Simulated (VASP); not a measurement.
# MgSc (Pm-3m) in VASP: further runs, part 2 of 2

VASP 6.6.1. Earlier steps stand in the parts before.

## Step 5: Relaxation of cell and atoms, PBEsol, target pressure 15 GPa, at which the enthalpy is minimised

Input file INCAR:

```
PREC = Accurate ; ENCUT = 600
EDIFF = 1E-7 ; ISMEAR = -1
SIGMA = 0.05 ; LREAL = F
LASPH = T ; NELM = 60
ALGO = Normal ; ISIF = 3
LWAVE = F ; LCHARG = F
GGA = PS ; IBRION = 2
NSW = 100 ; EDIFFG = -0.002
PSTRESS = 150.0
```

Input file KPOINTS:

```
Automatic mesh
0
Gamma
  14 14 14
```

Input file POSCAR:

```
MgSc
1.0
    3.5631845764      0.0000000000      0.0000000000
    0.0000000000      3.5631845764      0.0000000000
    0.0000000000      0.0000000000      3.5631845764
Mg Sc
1 1
Direct
    0.0000000000      0.0000000000      0.0000000000
    0.5000000000      0.5000000000      0.5000000000
```

Potentials or basis: VASP PAW PBE potentials, release 64 (Mg, Sc_sv).

The run is started by

```console
$ cat potpaw_PBE.64/Mg/POTCAR potpaw_PBE.64/Sc_sv/POTCAR > POTCAR
$ mpirun -np 1 vasp_std > vasp.out
```

OUTCAR:

```text
PREC = Accurate
   ENCUT = 600
   EDIFF = 1E-7
   ISMEAR = -1
   LREAL = F
   LASPH = T
   NELM = 60
   ISIF = 3
   GGA = PS
   IBRION = 2
   NSW = 100
   EDIFFG = -0.002
   PSTRESS = 150.0

 ion  position               nearest neighbor table
   1  0.000  0.000  0.000-   2 3.09   2 3.09   2 3.09   2 3.09   2 3.09   2 3.09   2 3.09   2 3.09

   2  0.500  0.500  0.500-   1 3.09   1 3.09   1 3.09   1 3.09   1 3.09   1 3.09   1 3.09   1 3.09

  LATTYP: Found a simple cubic cell.
 ALAT       =     3.5631845764

  Lattice vectors:

 A1 = (   3.5631845764,   0.0000000000,   0.0000000000)
 A2 = (   0.0000000000,   3.5631845764,   0.0000000000)
 A3 = (   0.0000000000,   0.0000000000,   3.5631845764)

Analysis of symmetry for initial positions (statically):
=====================================================================
 Subroutine PRICEL returns:
 Original cell was already a primitive cell.

 Routine SETGRP: Setting up the symmetry group for a
 simple cubic supercell.

 Subroutine GETGRP returns: Found 48 space group operations
 (whereof 48 operations were pure point group operations)
 out of a pool of 48 trial point group operations.

The static configuration has the point symmetry O_h .

Analysis of symmetry for dynamics (positions and initial velocities):
=====================================================================
 Subroutine PRICEL returns:
 Original cell was already a primitive cell.

[... 145 lines left out ...]
--------------------------------------- Ionic step        1  -------------------------------------------

 number of electron      13.0000004 magnetization

 Free energy of the ion-electron system (eV)
  ---------------------------------------------------
  ext. energy  EPLUGINS =         0.00000000
  ---------------------------------------------------
  free energy    TOTEN  =        -8.40346796 eV

  energy without entropy =       -8.38298708  energy(sigma->0) =       -8.39322752

 E-fermi :   3.1902     XC(G=0):  -9.4886

 val. band max:        3.1640200330   @ k =   0.1429   0.0000   0.0000
 cond. band min:       3.1973462847   @ k =   0.2857   0.2143   0.0000
 fundamental gap:      0.0333262517
 Fermi energy:         3.1901772723

 k-point     1 :       0.0000    0.0000    0.0000
  band No.  band energies     occupation
      1     -46.3185      2.00000
      2     -24.9914      2.00000
      3     -24.9914      2.00000
      4     -24.9914      2.00000
      5      -2.8372      2.00000
      6       3.0610      1.85963
      7       3.0610      1.85963
      8       5.6619      0.00000
      9       5.6619      0.00000
     10       5.6619      0.00000
[... 488 lines left out ...]
--------------------------------------- Ionic step        6  -------------------------------------------

 number of electron      13.0000002 magnetization

 Free energy of the ion-electron system (eV)
  ---------------------------------------------------
  ext. energy  EPLUGINS =         0.00000000
  ---------------------------------------------------
  free energy    TOTEN  =        -8.06874649 eV

  energy without entropy =       -8.04910322  energy(sigma->0) =       -8.05892485

 E-fermi :   4.3407     XC(G=0): -10.2697

 val. band max:        4.3361214157   @ k =   0.4286   0.3571   0.0714
 cond. band min:       4.3427498590   @ k =   0.2857   0.2143   0.0000
 fundamental gap:      0.0066284433
 Fermi energy:         4.3406751274

 k-point     1 :       0.0000    0.0000    0.0000
  band No.  band energies     occupation
      1     -44.5336      2.00000
      2     -23.2111      2.00000
      3     -23.2111      2.00000
      4     -23.2111      2.00000
      5      -2.2330      2.00000
      6       4.0337      1.99569
      7       4.0337      1.99569
      8       7.4833      0.00000
      9       7.4833      0.00000
     10       7.4833      0.00000
[... 332 lines left out ...]
  energy  without entropy=       -8.0491032180  energy(sigma->0) =       -8.05892485

  enthalpy is  TOTEN    =        -4.6056288731 eV   P V=        3.4631176166

 reached required accuracy - stopping structural energy minimisation
```

CONTCAR:

```text
MgSc
   1.00000000000000
     3.3319273365347155    0.0000000000000000    0.0000000000000000
     0.0000000000000000    3.3319273365347155    0.0000000000000000
    -0.0000000000000000   -0.0000000000000000    3.3319273365347155
  Mg              Sc
     1     1
Direct
     0.0000000000000000    0.0000000000000000    0.0000000000000000
     0.5000000000000000    0.5000000000000000    0.5000000000000000

  0.00000000E+00  0.00000000E+00  0.00000000E+00
  0.00000000E+00  0.00000000E+00  0.00000000E+00
```

Wall time 1.7 min (1 thread of Intel Xeon 6975P-C (Granite Rapids), shared host); peak memory 0.23 GiB.

What came out:

* Free energy: -8.0687 eV
* Relaxed volume: 18.50 Å³/atom
* Relaxed cell: a = 3.332 Å, b = 3.332 Å, c = 3.332 Å, α = 90.00°, β = 90.00°, γ = 90.00°
* Space group after relaxing (to 0.1 Å): Pm-3m (No. 221)
* Energy change on relaxing (the run minimises the enthalpy): +167.4 meV/atom
* Ionic steps: 6
* Pressure after relaxing: 15.0 GPa
* Band gap on the k mesh: zero (an odd number of electrons rules out a gap without spin polarisation)

Step by step:
```
step  energy change (eV)  largest force (eV/Å)  pressure (GPa)  volume (Å³)
   1              0.0000                0.0000            0.06        45.24
   2              0.8992                0.0000           29.12        32.79
   3              0.3306                0.0000           14.88        37.03
   4              0.3450                0.0000           15.30        36.88
   5              0.3290                0.0000           14.84        37.05
   6              0.3347                0.0000           15.00        36.99
```

Final structure:
```
Mg Sc
1.0
     3.33193    0.00000    0.00000
     0.00000    3.33193    0.00000
     0.00000    0.00000    3.33193
Mg Sc
1 1
Direct
  0.00000 0.00000 0.00000
  0.50000 0.50000 0.50000
```

Caveat: the cell is relaxed towards a set pressure, so the run minimises the enthalpy, not the energy; the volume moved by over 15 % at a fixed basis, so the end points are rough; the PAW data sets were made with another functional, which shifts forces and pressure a little.

## Step 6: Summary

```csv
cell,gap on the mesh (eV),pressure (GPa)
relaxed to 4 GPa,none,4.0
relaxed to 7 GPa,none,7.0
relaxed to 10 GPa,none,10.0
relaxed to 15 GPa,none,15.0
```

Alike in all rows: task relaxation of cell and atoms; level PBEsol; potentials or basis VASP PAW PBE potentials, release 64 (Mg, Sc_sv); no spin polarisation; k mesh 14 × 14 × 14; cutoff (eV) 600; smearing fermi-dirac 0.05 eV.

Caveats: the cell is relaxed towards a set pressure, so the run minimises the enthalpy, not the energy; the PAW data sets were made with another functional, which shifts forces and pressure a little; the volume moved by over 15 % at a fixed basis, so the end points are rough (at least some runs).

Absolute energies hang on the potentials; compare differences alone.
